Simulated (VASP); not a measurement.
# HfZn2 (Fd-3m) in VASP: single point with r2SCAN

Aim: the single point of HfZn2 with r2SCAN.

All numbers are computed with VASP 6.6.1; they aren't measurements. Logs are shortened: lines on timing, memory, paths and dates and some standing lists are left out, and cuts for length are marked.

### Step 1. The cell of the first run

Symmetry: Fd-3m, No. 227, cubic system. The conventional cell has a = 7.361 Å, b = 7.361 Å, c = 7.361 Å, α = 90.00°, β = 90.00°, γ = 90.00°. Hf (site symmetry -43m) has 12 Zn at 3.05 Å and 4 Hf at 3.19 Å within 4.0 Å. Zn (site symmetry -3m) has 6 Zn at 2.60 Å and 6 Hf at 3.05 Å within 3.4 Å.

### Step 2. Single point, r2SCAN

File POSCAR:

```
HfZn2
1.0
    0.0000000000      3.6803650000      3.6803650000
    3.6803650000      0.0000000000      3.6803650000
    3.6803650000      3.6803650000      0.0000000000
Hf Zn
2 4
Direct
    0.0000000000      0.0000000000      0.0000000000
    0.2500000000      0.2500000000      0.2500000000
    0.6250000000      0.6250000000      0.6250000000
    0.1250000000      0.6250000000      0.6250000000
    0.6250000000      0.6250000000      0.1250000000
    0.6250000000      0.1250000000      0.6250000000
```

File INCAR.step1:

```
PREC = Accurate
ENCUT = 520
ISMEAR = -1
SIGMA = 0.1157
LREAL = False
LASPH = True
NELM = 100
NBANDS = 43
GGA = PE
ALGO = Normal
EDIFF = 1E-4
LWAVE = True
LCHARG = False
```

File INCAR.step2:

```
PREC = Accurate
ENCUT = 520
EDIFF = 1E-6
ISMEAR = -1
SIGMA = 0.1157
LREAL = False
LASPH = True
NELM = 100
ALGO = Normal
ISIF = 2
LWAVE = False
LCHARG = False
METAGGA = R2SCAN
LMIXTAU = True
NBANDS = 43
ISTART = 1
```

File KPOINTS:

```
Automatic mesh
0
Gamma
  8 8 8
```

Potentials or basis: VASP PAW PBE potentials, release 64 (Hf_pv, Zn).

The run is started by

```bash
$ cat potpaw_PBE.64/Hf_pv/POTCAR potpaw_PBE.64/Zn/POTCAR > POTCAR
$ cp INCAR.step1 INCAR
$ mpirun -np 1 vasp_std > vasp.out
$ cp INCAR.step2 INCAR
$ mpirun -np 1 vasp_std > vasp.out
```

OUTCAR:

```text
PREC = Accurate
   ENCUT = 520
   EDIFF = 1E-6
   ISMEAR = -1
   LREAL = False
   LASPH = True
   NELM = 100
   ISIF = 2
   METAGGA = R2SCAN
   ISTART = 1

 ion  position               nearest neighbor table
   1  0.000  0.000  0.000-   3 3.05   3 3.05   3 3.05   4 3.05   5 3.05   6 3.05   6 3.05   4 3.05
                             6 3.05   5 3.05   4 3.05   5 3.05   2 3.19   2 3.19   2 3.19   2 3.19
   2  0.250  0.250  0.250-   4 3.05   5 3.05   6 3.05   3 3.05   3 3.05   3 3.05   4 3.05   4 3.05
                             5 3.05   6 3.05   5 3.05   6 3.05   1 3.19   1 3.19   1 3.19   1 3.19
   3  0.625  0.625  0.625-   4 2.60   5 2.60   6 2.60   5 2.60   6 2.60   4 2.60   1 3.05   2 3.05
                             1 3.05   2 3.05   1 3.05   2 3.05
   4  0.125  0.625  0.625-   3 2.60   5 2.60   6 2.60   3 2.60   5 2.60   6 2.60   1 3.05   2 3.05
                             2 3.05   1 3.05   2 3.05   1 3.05
   5  0.625  0.625  0.125-   3 2.60   3 2.60   4 2.60   6 2.60   6 2.60   4 2.60   1 3.05   2 3.05
                             1 3.05   2 3.05   1 3.05   2 3.05
   6  0.625  0.125  0.625-   3 2.60   5 2.60   3 2.60   4 2.60   5 2.60   4 2.60   1 3.05   2 3.05
                             1 3.05   2 3.05   1 3.05   2 3.05

  LATTYP: Found a face centered cubic cell.
 ALAT       =     7.3607300000

  Lattice vectors:

 A1 = (   0.0000000000,   3.6803650000,   3.6803650000)
 A2 = (   3.6803650000,   0.0000000000,   3.6803650000)
 A3 = (   3.6803650000,   3.6803650000,   0.0000000000)

Analysis of symmetry for initial positions (statically):
=====================================================================
 Subroutine PRICEL returns:
 Original cell was already a primitive cell.

 Routine SETGRP: Setting up the symmetry group for a
 face centered cubic supercell.

 Subroutine GETGRP returns: Found 48 space group operations
 (whereof 24 operations were pure point group operations)
 out of a pool of 48 trial point group operations.

The static configuration has the point symmetry T_d .
 The point group associated with its full space group is O_h .

Analysis of symmetry for dynamics (positions and initial velocities):
=====================================================================
 Subroutine PRICEL returns:
 Original cell was already a primitive cell.

 Routine SETGRP: Setting up the symmetry group for a
 face centered cubic supercell.

 Subroutine GETGRP returns: Found 48 space group operations
 (whereof 24 operations were pure point group operations)
 out of a pool of 48 trial point group operations.

The dynamic configuration has the point symmetry T_d .
 The point group associated with its full space group is O_h .

 Subroutine INISYM returns: Found 48 space group operations
 (whereof 24 operations are pure point group operations),
 and found     1 'primitive' translations

----------------------------------------------------------------------------------------

                                     Primitive cell

  volume of cell :      99.7017

  direct lattice vectors                    reciprocal lattice vectors
     0.000000000  3.680365000  3.680365000    -0.135856090  0.135856090  0.135856090
     3.680365000  0.000000000  3.680365000     0.135856090 -0.135856090  0.135856090
     3.680365000  3.680365000  0.000000000     0.135856090  0.135856090 -0.135856090

  length of vectors
     5.204822097  5.204822097  5.204822097     0.235309651  0.235309651  0.235309651

  position of ions in fractional coordinates (direct lattice)
     0.000000000  0.000000000  0.000000000
     0.250000000  0.250000000  0.250000000
     0.625000000  0.625000000  0.625000000
     0.125000000  0.625000000  0.625000000
     0.625000000  0.625000000  0.125000000
     0.625000000  0.125000000  0.625000000

  ion indices of the primitive-cell ions
   primitive index   ion index
                 1           1
                 2           2
                 3           3
                 4           4
                 5           5
                 6           6

----------------------------------------------------------------------------------------

 KPOINTS: Automatic mesh

Automatic generation of k-mesh.
 Grid dimensions read from file:
 generate k-points for:    8    8    8

 Generating k-lattice:

  Cartesian coordinates                     Fractional coordinates (reciprocal lattice)
    -0.016982011  0.016982011  0.016982011     0.125000000  0.000000000  0.000000000
     0.016982011 -0.016982011  0.016982011     0.000000000  0.125000000  0.000000000
     0.016982011  0.016982011 -0.016982011     0.000000000  0.000000000  0.125000000

  Length of vectors
     0.029413706  0.029413706  0.029413706

  Shift w.r.t. Gamma in fractional coordinates (k-lattice)
     0.000000000  0.000000000  0.000000000

 Subroutine IBZKPT returns following result:
 ===========================================

 Found     29 irreducible k-points:

 Following reciprocal coordinates:
            Coordinates               Weight
  0.000000  0.000000  0.000000      1.000000
  0.125000  0.000000  0.000000      8.000000
  0.250000  0.000000  0.000000      8.000000
  0.375000  0.000000  0.000000      8.000000
  0.500000  0.000000  0.000000      4.000000
  0.125000  0.125000  0.000000      6.000000
[... 16 lines left out ...]
  0.500000  0.250000  0.125000     48.000000
 -0.375000  0.250000  0.125000     24.000000
 [... further k-points ...]
   k-points           NKPTS =     29   k-points in BZ     NKDIM =     29   number of bands    NBANDS=     43
   number of dos      NEDOS =    301   number of ions     NIONS =      6
   total plane-waves  NPLWV =  64000
   dimension x,y,z NGX =    40 NGY =   40 NGZ =   40
   dimension x,y,z NGXF=    80 NGYF=   80 NGZF=   80
   ions per type =               2   4
   NGX,Y,Z   is equivalent  to a cutoff of  12.78, 12.78, 12.78 a.u.
   NGXF,Y,Z  is equivalent  to a cutoff of  25.55, 25.55, 25.55 a.u.
 SYSTEM =  unknown system
   PREC   = accura    normal or accurate (medium, high low for compatibility)
   ISTART =      1    job   : 0-new  1-cont  2-samecut
   ICHARG =      0    charge: 1-file 2-atom 10-const
   ISPIN  =      1    spin polarized calculation?
   LNONCOLLINEAR =      F non collinear calculations
   LSORBIT =      F    spin-orbit coupling
   LASPH  =      T    aspherical Exc in radial PAW
   ENCUT  =  520.0 eV  38.22 Ry    6.18 a.u.   9.68  9.68  9.68*2*pi/ulx,y,z
   NELM   =    100;   NELMIN=  2; NELMDL=  0     # of ELM steps
   EDIFF  = 0.1E-05   stopping-criterion for ELM
   LREAL  =      F    real-space projection
   EDIFFG = 0.1E-04   stopping-criterion for IOM
   NSW    =      0    number of steps for IOM
   IBRION =     -1    ionic relax: 0-MD 1-quasi-New 2-CG
   NFREE  =      0    steps in history (QN), initial steepest desc. (CG)
   ISIF   =      2    stress and relaxation
   ISYM   =      2    0-nonsym 1-usesym 2-fastsym
   POTIM  = 0.5000    time-step for ionic-motion
   TEBEG  =    0.0;   TEEND  =   0.0 temperature during run
   PSTRESS=    0.0 pullay stress
   NELECT =      68.0000    total number of electrons
   NUPDOWN=      -1.0000    fix difference up-down
   EMIN   =  10.00;   EMAX   =-10.00  energy-range for DOS
   EFERMI =   0.00;   METHOD = LEGACY
   ISMEAR =    -1;   SIGMA  =   0.12  broadening in eV -4-tet -1-fermi 0-gaus
   EFERMI_NEDOS =   21; number of points for ismear=-14 and -15
   IALGO  =     38    algorithm
   IMIX   =      4    mixing-type and parameters
     AMIX     =   0.40;   BMIX     =  1.00
     AMIX_MAG =   1.60;   BMIX_MAG =  1.00
  volume/ion in A,a.u.               =      16.62       112.14
  Fermi-wavevector in a.u.,A,eV,Ry     =   1.441043  2.723176 28.253922  2.076605
  Thomas-Fermi vector in A             =   2.559719
   LORBIT       =      0    0 simple, 1 ext, 2 COOP (PROOUT), +10 PAW based schemes
   METAGGA = R2SCAN    functional components
   LHFCALC =     F    Hartree Fock is set to
   AEXX    =    0.0000 exact exchange contribution
   IVDW    =     0    specifies the selected vdW correction
   LEPSILON=     F    determine dielectric tensor
   LRPA    =     F    only Hartree local field effects (RPA)
 non-spin polarized calculation
  energy-cutoff  :      520.00
  volume of cell :       99.70
 maximum number of plane-waves:      2733
   NGX = 19   NGY = 19   NGZ = 19

 number of electron      67.9999972 magnetization

 Free energy of the ion-electron system (eV)
  ---------------------------------------------------
  ext. energy  EPLUGINS =         0.00000000
  ---------------------------------------------------
  free energy    TOTEN  =      -127.50494773 eV

  energy without entropy =     -127.25902266  energy(sigma->0) =     -127.38198520

 E-fermi :   3.7328     XC(G=0): -12.8119

 val. band max:        3.7042746224   @ k =  -0.3750   0.2500   0.0000
 cond. band min:       3.7494338456   @ k =  -0.3750   0.2500   0.1250
 fundamental gap:      0.0451592232
 Fermi energy:         3.7327913564

 k-point     1 :       0.0000    0.0000    0.0000
  band No.  band energies     occupation
      1     -28.1737      2.00000
      2     -28.1737      2.00000
      3     -28.1737      2.00000
      4     -27.9627      2.00000
      5     -27.9627      2.00000
      6     -27.9627      2.00000
[... 35 lines left out ...]
     42       8.0965      0.00000
     43      10.4428      0.00000

 k-point     2 :       0.1250    0.0000    0.0000
  band No.  band energies     occupation
      1     -28.1773      2.00000
      2     -28.1773      2.00000
      3     -28.1730      2.00000
      4     -27.9644      2.00000
      5     -27.9591      2.00000
      6     -27.9591      2.00000
[... 35 lines left out ...]
     42       7.9994      0.00000
     43       9.2871      0.00000

 k-point     3 :       0.2500    0.0000    0.0000
  band No.  band energies     occupation
      1     -28.1855      2.00000
      2     -28.1855      2.00000
      3     -28.1716      2.00000
      4     -27.9679      2.00000
      5     -27.9509      2.00000
      6     -27.9509      2.00000
[... 919 lines left out ...]
      6     -27.9238      2.00000
[... 35 lines left out ...]
     42       8.5892      0.00000
     43       9.3287      0.00000

 k-point    24 :      -0.3750    0.2500    0.1250
  band No.  band energies     occupation
      1     -28.2183      2.00000
      2     -28.2051      2.00000
      3     -28.1287      2.00000
      4     -28.0120      2.00000
      5     -27.9315      2.00000
      6     -27.9206      2.00000
[... 35 lines left out ...]
     42       9.0686      0.00000
     43       9.5549      0.00000

 [... further k-points ...]

------------------------ aborting loop because EDIFF is reached ----------------------------------------

  FORCE on cell =-STRESS in cart. coord.  units (eV):
  Direction    XX          YY          ZZ          XY          YZ          ZX
  --------------------------------------------------------------------------------------
  -------------------------------------------------------------------------------------
  Total       -2.3289699     -2.3289699     -2.3289699      0.0000000     -0.0000000      0.0000000
  in kB      -37.4258598    -37.4258598    -37.4258598      0.0000000     -0.0000000      0.0000000
  external PRESSURE =     -37.4258598 kB  Pullay stress =       0.0000000 kB

 VOLUME and BASIS-vectors are now :
 -----------------------------------------------------------------------------
  energy-cutoff  :      520.00
  volume of cell :       99.70
      direct lattice vectors                 reciprocal lattice vectors
     0.000000000  3.680365000  3.680365000    -0.135856090  0.135856090  0.135856090
     3.680365000  0.000000000  3.680365000     0.135856090 -0.135856090  0.135856090
     3.680365000  3.680365000  0.000000000     0.135856090  0.135856090 -0.135856090

 POSITION                                       TOTAL-FORCE (eV/Angst)
 -----------------------------------------------------------------------------------
      0.00000      0.00000      0.00000         0.000000      0.000000      0.000000
      1.84018      1.84018      1.84018        -0.000000     -0.000000     -0.000000
      4.60046      4.60046      4.60046        -0.000000     -0.000000     -0.000000
      4.60046      2.76027      2.76027        -0.000000     -0.000000     -0.000000
      2.76027      2.76027      4.60046        -0.000000     -0.000000     -0.000000
      2.76027      4.60046      2.76027        -0.000000     -0.000000     -0.000000
 -----------------------------------------------------------------------------------
    total drift:                                0.000000      0.000000      0.000000

  FREE ENERGIE OF THE ION-ELECTRON SYSTEM (eV)
  ---------------------------------------------------
  free  energy   TOTEN  =      -127.5049477344 eV

  energy  without entropy=     -127.2590226607  energy(sigma->0) =     -127.38198520
```

It took 9.6 min on 1 thread of Intel Xeon Platinum 8259CL at 2.50GHz (Skylake/Cascade Lake), shared host; peak memory 0.32 GiB.

Results:

* Free energy: -127.5049 eV
* Pressure: -3.7 GPa
* Band gap on the k mesh: zero (bands 34 and 35 overlap by 1.61 eV)

Caveat: the cell stands under tension; the PAW data sets were made with another functional, which shifts forces and pressure a little; spin-orbit coupling is left out, which moves the levels of the heavy elements.
